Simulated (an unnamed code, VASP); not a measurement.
## MgP4H64C26S2O28F6 (Mg2+ triflate in trimethyl phosphate and diglyme at 380 K) in two plane-wave programs

One calculation is typed for both programs; each brings its own data sets. How far apart do they land? The cell is taken from a series of runs on this material, whose earlier steps may have relaxed, scaled, displaced or heated it; both programs get it as it stands.

Calculated with the unnamed code; plane waves, with VASP 6.6.1 beside it; PBEsol.

## Step 1: The structure

The cell holds 131 atoms: 26 C, 28 O, 64 H, 4 P, 2 S, 6 F and 1 Mg. Its edges and angles: a = 11.738 Å, b = 11.738 Å, c = 11.738 Å, α = 90.0°, β = 90.0°, γ = 90.0°. As first built, before any earlier steps moved the atoms or strained the cell (in the runner's words): 4 trimethyl phosphate, 2 diglyme, 1 Mg2+, 2 triflate placed at random, at 1.18 g/cm^3; overlaps pushed apart, then 10 ps at 550 K with divalent ions of Li, Roberts, Chakravorty and Merz (J. Chem. Theory Comput. 9, 2733 (2013)); MMFF94 bonds, angles, torsions, charges and radii (Halgren, J. Comput. Chem. 17, 490 (1996)) in harmonic and 12-6 forms; charges of ions scaled by 0.8. Snapshot after 30 ps at 380 K and fixed volume.

## Step 2: VASP: single point, PBEsol

With cell and atoms fixed, the geometry can't cause a difference; cores, projectors, grids and the points listed under the comparison can.

Lines of VASP's logs that name or quote its potential files are left out.

INCAR reads:

```
SYSTEM = MgP4H64C26S2O28F6
PREC = Accurate
ENCUT = 600
EDIFF = 1E-06
NELM = 120
ISMEAR = -1
SIGMA = 0.025
LREAL = Auto
ALGO = Normal
GGA = PS
NBANDS = 297
LORBIT = 11
LWAVE = .FALSE.
LCHARG = .FALSE.
ISIF = 2
LASPH = .TRUE.
GGA_COMPAT = .FALSE.
EFERMI = MIDGAP
```

POSCAR reads:

```
MgP4H64C26S2O28F6
1.0
   11.7375900000      0.0000000000      0.0000000000
    0.0000000000     11.7375900000      0.0000000000
    0.0000000000      0.0000000000     11.7375900000
C O H P S F Mg
26 28 64 4 2 6 1
Direct
    0.2366600000      0.0104800000      0.2066300000
    0.1356400000      0.8983200000      0.3439000000
    0.2249900000      0.8007900000      0.3436900000
    0.2240000000      0.6297200000      0.2430100000
    0.3483300000      0.5919600000      0.2529600000
    0.3586900000      0.4496700000      0.1121800000
    0.5156900000      0.1837800000      0.0939800000
    0.5998800000      0.1522400000      0.9047200000
    0.6065200000      0.2023700000      0.7895100000
    0.6441000000      0.3863400000      0.8742000000
    0.7147500000      0.4957300000      0.8402900000
    0.8973000000      0.5702200000      0.7898400000
    0.5765600000      0.8326900000      0.7080600000
    0.2013000000      0.7738600000      0.6589400000
    0.3045600000      0.6294500000      0.8961400000
    0.9492800000      0.5738800000      0.4792600000
    0.6715900000      0.4797000000      0.3376700000
    0.7506600000      0.1988000000      0.4226200000
    0.2426800000      0.1913400000      0.7741400000
    0.3272500000      0.4767500000      0.5735000000
    0.0994100000      0.2588800000      0.4621200000
    0.8097900000      0.8801600000      0.4142900000
    0.9581700000      0.7351500000      0.1426500000
    0.6585500000      0.7482100000      0.0379300000
    0.9759900000      0.0009000000      0.8978000000
    0.9663700000      0.2815500000      0.1269300000
    0.1930400000      0.0093700000      0.3177500000
    0.2122000000      0.7528500000      0.2353500000
    0.3727400000      0.4725400000      0.2333000000
    0.5207000000      0.2235900000      0.9731200000
[... 95 atom lines left out ...]
    0.9320100000      0.0481900000      0.9947300000
    0.0895600000      0.0243500000      0.8898600000
    0.8892700000      0.1978200000      0.1400300000
    0.9618900000      0.3463000000      0.2177100000
    0.0686100000      0.2290700000      0.1340200000
    0.8765100000      0.3252600000      0.7445400000
```

KPOINTS reads:

```
Automatic mesh
0
Gamma
1 1 1
0 0 0
```

PAW data sets: C, O, H, P, S, F and Mg (PBE family, release 64).

On the command line:

```bash
$ export OMP_NUM_THREADS=3
$ mpirun -np 1 vasp_gam
```

Numbers of over 12 decimals in the logs are rounded to 6 here.

Output:

```text
[banner, memory and clock lines left out]
running    1 mpi-ranks, on    1 nodes
[...]
Offloading initialized ...    1 GPUs detected
[...]
|                                                                             |
|               ----> ADVICE to this user running VASP <----                  |
|                                                                             |
|     You enforced a specific xc type in the INCAR file but a different       |
|     [... a line on the potential file left out ...]
|     I HOPE YOU KNOW WHAT YOU ARE DOING!                                     |
|                                                                             |

 LDA part: xc-table for (Slater+PW92), standard interpolation
 POSCAR, INCAR and KPOINTS ok, starting setup
[...]
entering main loop
       N       E                     dE             d eps       ncg     rms          rms(c)
DAV:   1     0.373758716114E+04    0.37376E+04   -0.23480E+05   594   0.144E+03
DAV:   2    -0.355148485179E+03   -0.40927E+04   -0.38885E+04   755   0.323E+02
DAV:   3    -0.789964095181E+03   -0.43482E+03   -0.43116E+03   732   0.111E+02
DAV:   4    -0.800580672667E+03   -0.10617E+02   -0.10568E+02   748   0.188E+01
[...]
DAV:  17    -0.734534771663E+03   -0.14052E-05   -0.80120E-05   708   0.226E-02    0.151E-02
DAV:  18    -0.734534771821E+03   -0.15760E-06   -0.10338E-05   724   0.944E-03    0.564E-03
DAV:  19    -0.734534772457E+03   -0.63574E-06   -0.54224E-06   644   0.801E-03
   1 F= -.73453477E+03 E0= -.73453477E+03  d E =0.000000E+00
```

Hardware: 1 × NVIDIA H100 80GB HBM3 (shared with other runs) with 1 MPI rank × 3 threads of AMD EPYC 7R13 (Zen 3), shared host.

From OUTCAR (step 2):

```text
  FREE ENERGIE OF THE ION-ELECTRON SYSTEM (eV)
  ---------------------------------------------------
  free  energy   TOTEN  =      -734.5347724567 eV

  energy  without entropy=     -734.5347724567  energy(sigma->0) =     -734.53477246
```

The run ends at a pressure of 0.56 GPa, with forces up to 5.0 eV/Å.

## Step 3: unnamed code: single point, PBEsol

The unnamed code runs on its default PAW (the set named soft_2) files.

The same cell, functional, mesh and smearing now go to the unnamed code, which takes its cutoff from its data sets.

input.yaml reads:

```yaml
crystal:
  lattice:
    - [11.73759, 0.0, 0.0]
    - [0.0, 11.73759, 0.0]
    - [0.0, 0.0, 11.73759]
  atoms:
    - { symbol: C, position: [0.23666, 0.01048, 0.20663] }
    - { symbol: O, position: [0.19304, 0.00937, 0.31775] }
    - { symbol: C, position: [0.13564, 0.89832, 0.3439] }
    - { symbol: C, position: [0.22499, 0.80079, 0.34369] }
    - { symbol: O, position: [0.2122, 0.75285, 0.23535] }
    - { symbol: C, position: [0.224, 0.62972, 0.24301] }
    - { symbol: C, position: [0.34833, 0.59196, 0.25296] }
    - { symbol: O, position: [0.37274, 0.47254, 0.2333] }
    - { symbol: C, position: [0.35869, 0.44967, 0.11218] }
    - { symbol: H, position: [0.17253, 0.98838, 0.13612] }
    - { symbol: H, position: [0.30923, 0.95582, 0.20344] }
    - { symbol: H, position: [0.26671, 0.0941, 0.18763] }
    - { symbol: H, position: [0.10263, 0.91092, 0.42827] }
    - { symbol: H, position: [0.06548, 0.88573, 0.28176] }
    - { symbol: H, position: [0.31384, 0.82592, 0.34906] }
    - { symbol: H, position: [0.20701, 0.73469, 0.40907] }
    - { symbol: H, position: [0.19416, 0.60058, 0.16589] }
    - { symbol: H, position: [0.16571, 0.59154, 0.30131] }
    - { symbol: H, position: [0.40425, 0.63891, 0.19887] }
    - { symbol: H, position: [0.37837, 0.60848, 0.33867] }
    - { symbol: H, position: [0.3783, 0.36276, 0.11496] }
    - { symbol: H, position: [0.42321, 0.49737, 0.06195] }
    - { symbol: H, position: [0.2733, 0.45873, 0.09331] }
    - { symbol: C, position: [0.51569, 0.18378, 0.09398] }
    - { symbol: O, position: [0.5207, 0.22359, 0.97312] }
    - { symbol: C, position: [0.59988, 0.15224, 0.90472] }
    - { symbol: C, position: [0.60652, 0.20237, 0.78951] }
    - { symbol: O, position: [0.67814, 0.3013, 0.7882] }
    - { symbol: C, position: [0.6441, 0.38634, 0.8742] }
    - { symbol: C, position: [0.71475, 0.49573, 0.84029] }
[... 95 atom lines left out ...]
    - { symbol: O, position: [0.91291, 0.31222, 0.90472] }
    - { symbol: C, position: [0.96637, 0.28155, 0.12693] }
    - { symbol: F, position: [0.88927, 0.19782, 0.14003] }
    - { symbol: F, position: [0.96189, 0.3463, 0.21771] }
    - { symbol: F, position: [0.06861, 0.22907, 0.13402] }
    - { symbol: Mg, position: [0.87651, 0.32526, 0.74454] }
kpoints:
  mp_grid: { grid: [1, 1, 1] }
hamiltonian:
  xc: pbesol
scf:
  occupations: { method: fermi_dirac, width: 0.025 }
output:
  forces: true
  stress: true
  populations: true
  dos:
    method: { smearing: { sigma: 0.08 } }
    de: 0.1
    projected: { site_lists: { C: [C], F: [F], H: [H], Mg: [Mg], O: [O] } }
  eigenvalues: true
```

On the command line:

```bash
$ dft run input.yaml --threads 4 --pin off --max-ram 8192MiB --backend cpu --events-out ev --progress --plain --runs-dir out
```

Output:

```text
Engine: dft, aarch64-unknown-linux-gnu
Pseudopotentials: kind: paw
Pseudopotential: C, paw, valence charge 4, recommended cutoff 420 eV (normal), C.paw
Pseudopotential: O, paw, valence charge 6, recommended cutoff 420 eV (normal), O.paw
Pseudopotential: H, paw, valence charge 1, recommended cutoff 420 eV (normal), H.paw
Pseudopotential: P, paw, valence charge 5, recommended cutoff 420 eV (normal), P.paw
Pseudopotential: S, paw, valence charge 6, recommended cutoff 420 eV (normal), S.paw
Pseudopotential: F, paw, valence charge 7, recommended cutoff 420 eV (normal), F.paw
Pseudopotential: Mg, paw, valence charge 10, recommended cutoff 420 eV (normal), Mg.paw
Functional definition: PBEsol
  exchange = pbesol_x
  correlation = pbesol_c
Crystal: 131 atoms, lattice volume = 1617.100 Å³
Basis set: ecut = 420 eV, 31463 PW (Γ), exchange–correlation on 160×160×160 points (8 copies of the dense FFT grid, shifted against one another)
Bands: 341, of which v1, the nominal top of the filled ones, is band 210 counted from 1 (209 counted from 0)
Symmetry: 1 space group operations
Space group: P1 (ITA 1), of the structure as read, at distance tolerance 1.2e-4 Å
k-points: 1
Non-local potential: C, projectors of the file, l = 0: 2, l = 1: 2, l = 2: 1
Non-local potential: O, projectors of the file, l = 0: 2, l = 1: 2, l = 2: 1
Non-local potential: H, projectors of the file, l = 0: 2, l = 1: 1
Non-local potential: P, projectors of the file, l = 0: 2, l = 1: 2, l = 2: 2
Non-local potential: S, projectors of the file, l = 0: 2, l = 1: 2, l = 2: 2
Non-local potential: F, projectors of the file, l = 0: 2, l = 1: 2, l = 2: 1
Non-local potential: Mg, projectors of the file, l = 0: 3, l = 1: 2, l = 2: 1
PAW form: soft (Blöchl's): semilocal exchange-correlation on the pseudo side does not see the compensation charge
PAW frozen core: C, regenerated for the run's functional, and the local potential with it (the file was generated under x = pbe(κ = 0.804, μ = 0.219515), c = pbe(β = 0.066725))
PAW frozen core: O, regenerated for the run's functional, and the local potential with it (the file was generated under x = pbe(κ = 0.804, μ = 0.219515), c = pbe(β = 0.066725))
PAW frozen core: P, regenerated for the run's functional, and the local potential with it (the file was generated under x = pbe(κ = 0.804, μ = 0.219515), c = pbe(β = 0.066725))
PAW frozen core: S, regenerated for the run's functional, and the local potential with it (the file was generated under x = pbe(κ = 0.804, μ = 0.219515), c = pbe(β = 0.066725))
PAW frozen core: F, regenerated for the run's functional, and the local potential with it (the file was generated under x = pbe(κ = 0.804, μ = 0.219515), c = pbe(β = 0.066725))
PAW frozen core: Mg, regenerated for the run's functional, and the local potential with it (the file was generated under x = pbe(κ = 0.804, μ = 0.219515), c = pbe(β = 0.066725))
PAW one-centre angular grid: C, 110 points (default); XC on 64 Gauss nodes
PAW one-centre angular grid: O, 110 points (default); XC on 64 Gauss nodes
PAW one-centre angular grid: H, 110 points (default); XC on 64 Gauss nodes
PAW one-centre angular grid: P, 110 points (default); XC on 64 Gauss nodes
PAW one-centre angular grid: S, 110 points (default); XC on 64 Gauss nodes
PAW one-centre angular grid: F, 110 points (default); XC on 64 Gauss nodes
PAW one-centre angular grid: Mg, 110 points (default); XC on 64 Gauss nodes
Initial density: superposition of atomic densities (neutral atoms: chi_scale 0, normalization atom), corrected by the library's trained network
Initial wavefunctions: pseudopotential atomic-orbital guess
Functional: x = pbesol(κ = 0.804, μ = 0.123457), c = pbesol(β = 0.046)
SCF iter   1: F=—  HF=-34558.171722 eV  |F-HF|=—  |Δ(HF+E_count)|=         —  Δρ=7.23e-3  dr2=7.52e-1  ethr=1.77e-3  ⟨swp⟩=6.0  Hψ=1636  notcnv=0  defer=111
preconditioner: auto → Resta (q_TF=auto, 2.179 Å⁻¹)  ε∞=2.3  [insulator: Δε(μ)=4.728 eV  Ē_g=15.951 eV  σ=0.025 eV  W_gap=1.00  n_scr=256 (ndim 8)  ℏωp=18.5 eV  f_vac=0.328  D(μ)=0.00/eV (n_scr^D=0)  ε∞_Penn≈2.3]
SCF iter   2: F=—  HF=-34558.005319 eV  |F-HF|=—  |Δ(HF+E_count)|=   1.66e-1  Δρ=2.66e-3  dr2=1.37e-1  ethr=1.79e-4  ⟨swp⟩=2.0  Hψ=533  notcnv=0  defer=127
SCF iter   3: F=—  HF=-34558.003630 eV  |F-HF|=—  |Δ(HF+E_count)|=   1.69e-3  Δρ=1.39e-3  dr2=3.73e-2  ethr=3.27e-5  ⟨swp⟩=4.0  Hψ=421  notcnv=0  defer=127
SCF iter   4: F=—  HF=-34558.005389 eV  |F-HF|=—  |Δ(HF+E_count)|=   1.76e-3  Δρ=4.63e-4  dr2=5.37e-3  ethr=8.89e-6  ⟨swp⟩=3.0  Hψ=442  notcnv=0  defer=127
SCF iter   5: F=—  HF=-34558.006623 eV  |F-HF|=—  |Δ(HF+E_count)|=   1.23e-3  Δρ=2.97e-4  dr2=1.43e-3  ethr=1.28e-6  ⟨swp⟩=2.0  Hψ=594  notcnv=0  defer=127
[...]
atom  91  H      0.23855435    -0.69072468    -0.23838542
  atom  92  H     -0.36509814     0.32963942    -0.22905552
  atom  93  H     -0.05439987    -0.67241104    -1.13956098
  atom  94  H     -0.29998985    -0.19841724     0.48104799
  atom  95  H     -0.72458372     0.82884441    -0.81621340
  atom  96  H      0.70220593    -1.47807712    -1.35306685
  atom  97  H     -0.45126803    -0.02776025    -0.00797291
  atom  98  C     -1.44868064     1.11373559    -0.11584931
  atom  99  O     -0.41636198    -0.54391111    -1.61190236
  atom 100  P     -0.68238937    -0.05841717     0.04155566
  atom 101  O      1.42809663    -1.27377826     0.23373241
  atom 102  O      1.99527410     0.43958507     0.06985716
  atom 103  C     -1.88399809    -0.87554434    -1.58997977
  atom 104  O      0.23758079     0.04105979     1.71785618
  atom 105  C     -2.35576169    -1.26424641     0.70073172
  atom 106  H      0.57539663    -0.24003636    -0.09315238
  atom 107  H      0.54041523    -0.30710724     0.46752619
  atom 108  H      0.50107488     0.34220770     0.27064509
  atom 109  H      0.07390658     0.05562450     0.71561768
  atom 110  H      1.14806732     1.11662585     0.42964022
  atom 111  H     -1.11279299     0.49826931     0.66195258
  atom 112  H      0.02719936    -0.80963166    -0.29713052
  atom 113  H      0.77794454     0.08375415    -0.65324019
  atom 114  H      0.37998868     1.66419532    -0.81684992
[...]
atom 124  S     -0.59528708    -0.42447525    -0.81034701
  atom 125  O     -0.87916985     0.07866544     0.38679873
  atom 126  O      1.11625794     0.24792489     2.11166361
  atom 127  C      0.88124971    -1.07220855     0.31318633
  atom 128  F     -0.35994467     0.76061461    -0.64508951
  atom 129  F     -0.31679053     1.10904008     0.87288173
  atom 130  F      0.23497958     0.03817174    -0.82543648
  atom 131  Mg     0.29214589    -1.65566468    -0.16712933
  max |Σ_I F_I| component: 1.08e-4 eV/Å
--- Stress (GPa, compression-positive) ---
       -0.778257       0.318845       1.171506
        0.318844       0.988244       0.454234
        1.171506       0.454234       1.299218
  P = ⅓ Tr σ = 0.5031 GPa (5.031 kbar)
--- Band table (eV) ---
  k-point 0: bands = [... 206 lower, -1.1900, -0.8459, -0.7166, -0.6506, 3.7351, 3.9350, 4.0343, 4.2164, ... 127 higher]
--- Löwdin populations: 131 sites ---
  site symbol       q [e]
     0      C      4.2447
     1      O      6.3476
     2      C      4.0782
     3      C      4.0829
     4      O      6.3340
     5      C      4.1285
     6      C      4.1037
     7      O      6.3549
     8      C      4.2649
     9      H      0.8329
    10      H      0.8099
    11      H      0.7876
    12      H      0.7830
    13      H      0.8176
    14      H      0.7972
    15      H      0.8488
    16      H      0.7751
    17      H      0.8200
    18      H      0.8087
    19      H      0.8113
    20      H      0.7614
    21      H      0.8322
    22      H      0.7869
    23      C      4.2467
[...]
123      S      3.7525
   124      O      6.7704
   125      O      6.8519
   126      C      3.3427
   127      F      7.2067
   128      F      7.1979
   129      F      7.2308
   130     Mg      8.3840
  spilling = 0.015474 (of n_electrons = 420.000000)
```

The job ended after 27 s (4 threads of Arm Neoverse V1, shared host; peak memory 1.9 GiB).

The column dr2 measures how far the density is from self-consistency, as an energy; F and HF (Harris–Foulkes) agree once it is small.

## Step 4: Comparison

Known differences besides the potentials themselves: the data sets hold 420 valence electrons in the unnamed code (on its default PAW (the set named soft_2) files) and 412 in VASP; the cutoff is 420 eV in the unnamed code and 600 eV in VASP (PREC = Accurate, projectors in real space); the unnamed code makes its cores anew for this functional, VASP keeps those of its PBE data sets. Total energies have different zeros and are not compared.

Both answers:

```tsv
quantity	unnamed code	VASP	difference
pressure (GPa)	0.50	0.56	-0.06
gap on the k mesh (eV)	4.386	4.367	+0.018
```

Forces on 10 of the 131 atoms, those with the largest forces and the largest differences (eV/Å; atoms numbered as in POSCAR):

```tsv
atom	unnamed code x, y, z	VASP x, y, z
C6	2.399, 0.433, 2.447	2.384, 0.393, 2.326
C10	2.650, 0.480, -1.861	2.627, 0.557, -1.800
C17	-3.513, 0.252, -2.048	-3.569, 0.291, -2.238
C25	1.208, -0.859, 1.705	0.984, -0.679, 1.342
C26	0.881, -1.072, 0.313	0.811, -0.892, -0.140
O37	-2.703, -2.983, -0.385	-2.769, -3.123, -0.466
O39	3.449, -0.952, 3.217	3.506, -0.986, 3.389
O41	0.211, 3.258, -0.902	0.198, 3.410, -0.980
O44	1.427, 0.220, 3.005	1.532, 0.260, 3.130
F129	-0.317, 1.109, 0.873	-0.336, 1.417, 1.284
```

The forces differ by 85 meV/Å r.m.s., which is 8.2 % of the r.m.s. force of 1.030 eV/Å (both taken over all components). A gap on the mesh is an upper bound, since the band edges may lie between its points.

## Step 5: Outcome

| Item | Value |
| --- | --- |
| r.m.s. force difference (single point, PBEsol) | 8.2 % of the r.m.s. force |

What this shows: The r.m.s. force difference is 8.2 % of the r.m.s. force (single point, PBEsol), beyond the 3 % picked in this series as the mark of a large difference. The data sets hold unlike numbers of valence electrons (420 in the unnamed code and 412 in VASP), so part of the differences may come from the potentials. What causes the difference of the single point, PBEsol pair stays open here. How closely two codes agree says nothing of how well the functional describes the real material.

[Lines on the potential files, build, host, timing and source positions are cut from VASP's logs without a mark.]

[Logs are printed without paths, hosts, clocks, repeated set-up lines and the standing remarks that a program may print on its own settings, such as how far it seeks lower states.]

[Hosts, paths, dates, database ids (printed as entryN), source tags and the programs' standing remarks are cut or masked in the printed files.]

[VASP runs that did not converge can be left out without a line of their own.]

[The MMFF94 radii named for the starting cell were scaled by 0.96; in molecules described by MMFF94, hydrogen bound to N, O or S took a small fixed 12-6 site in their place.]
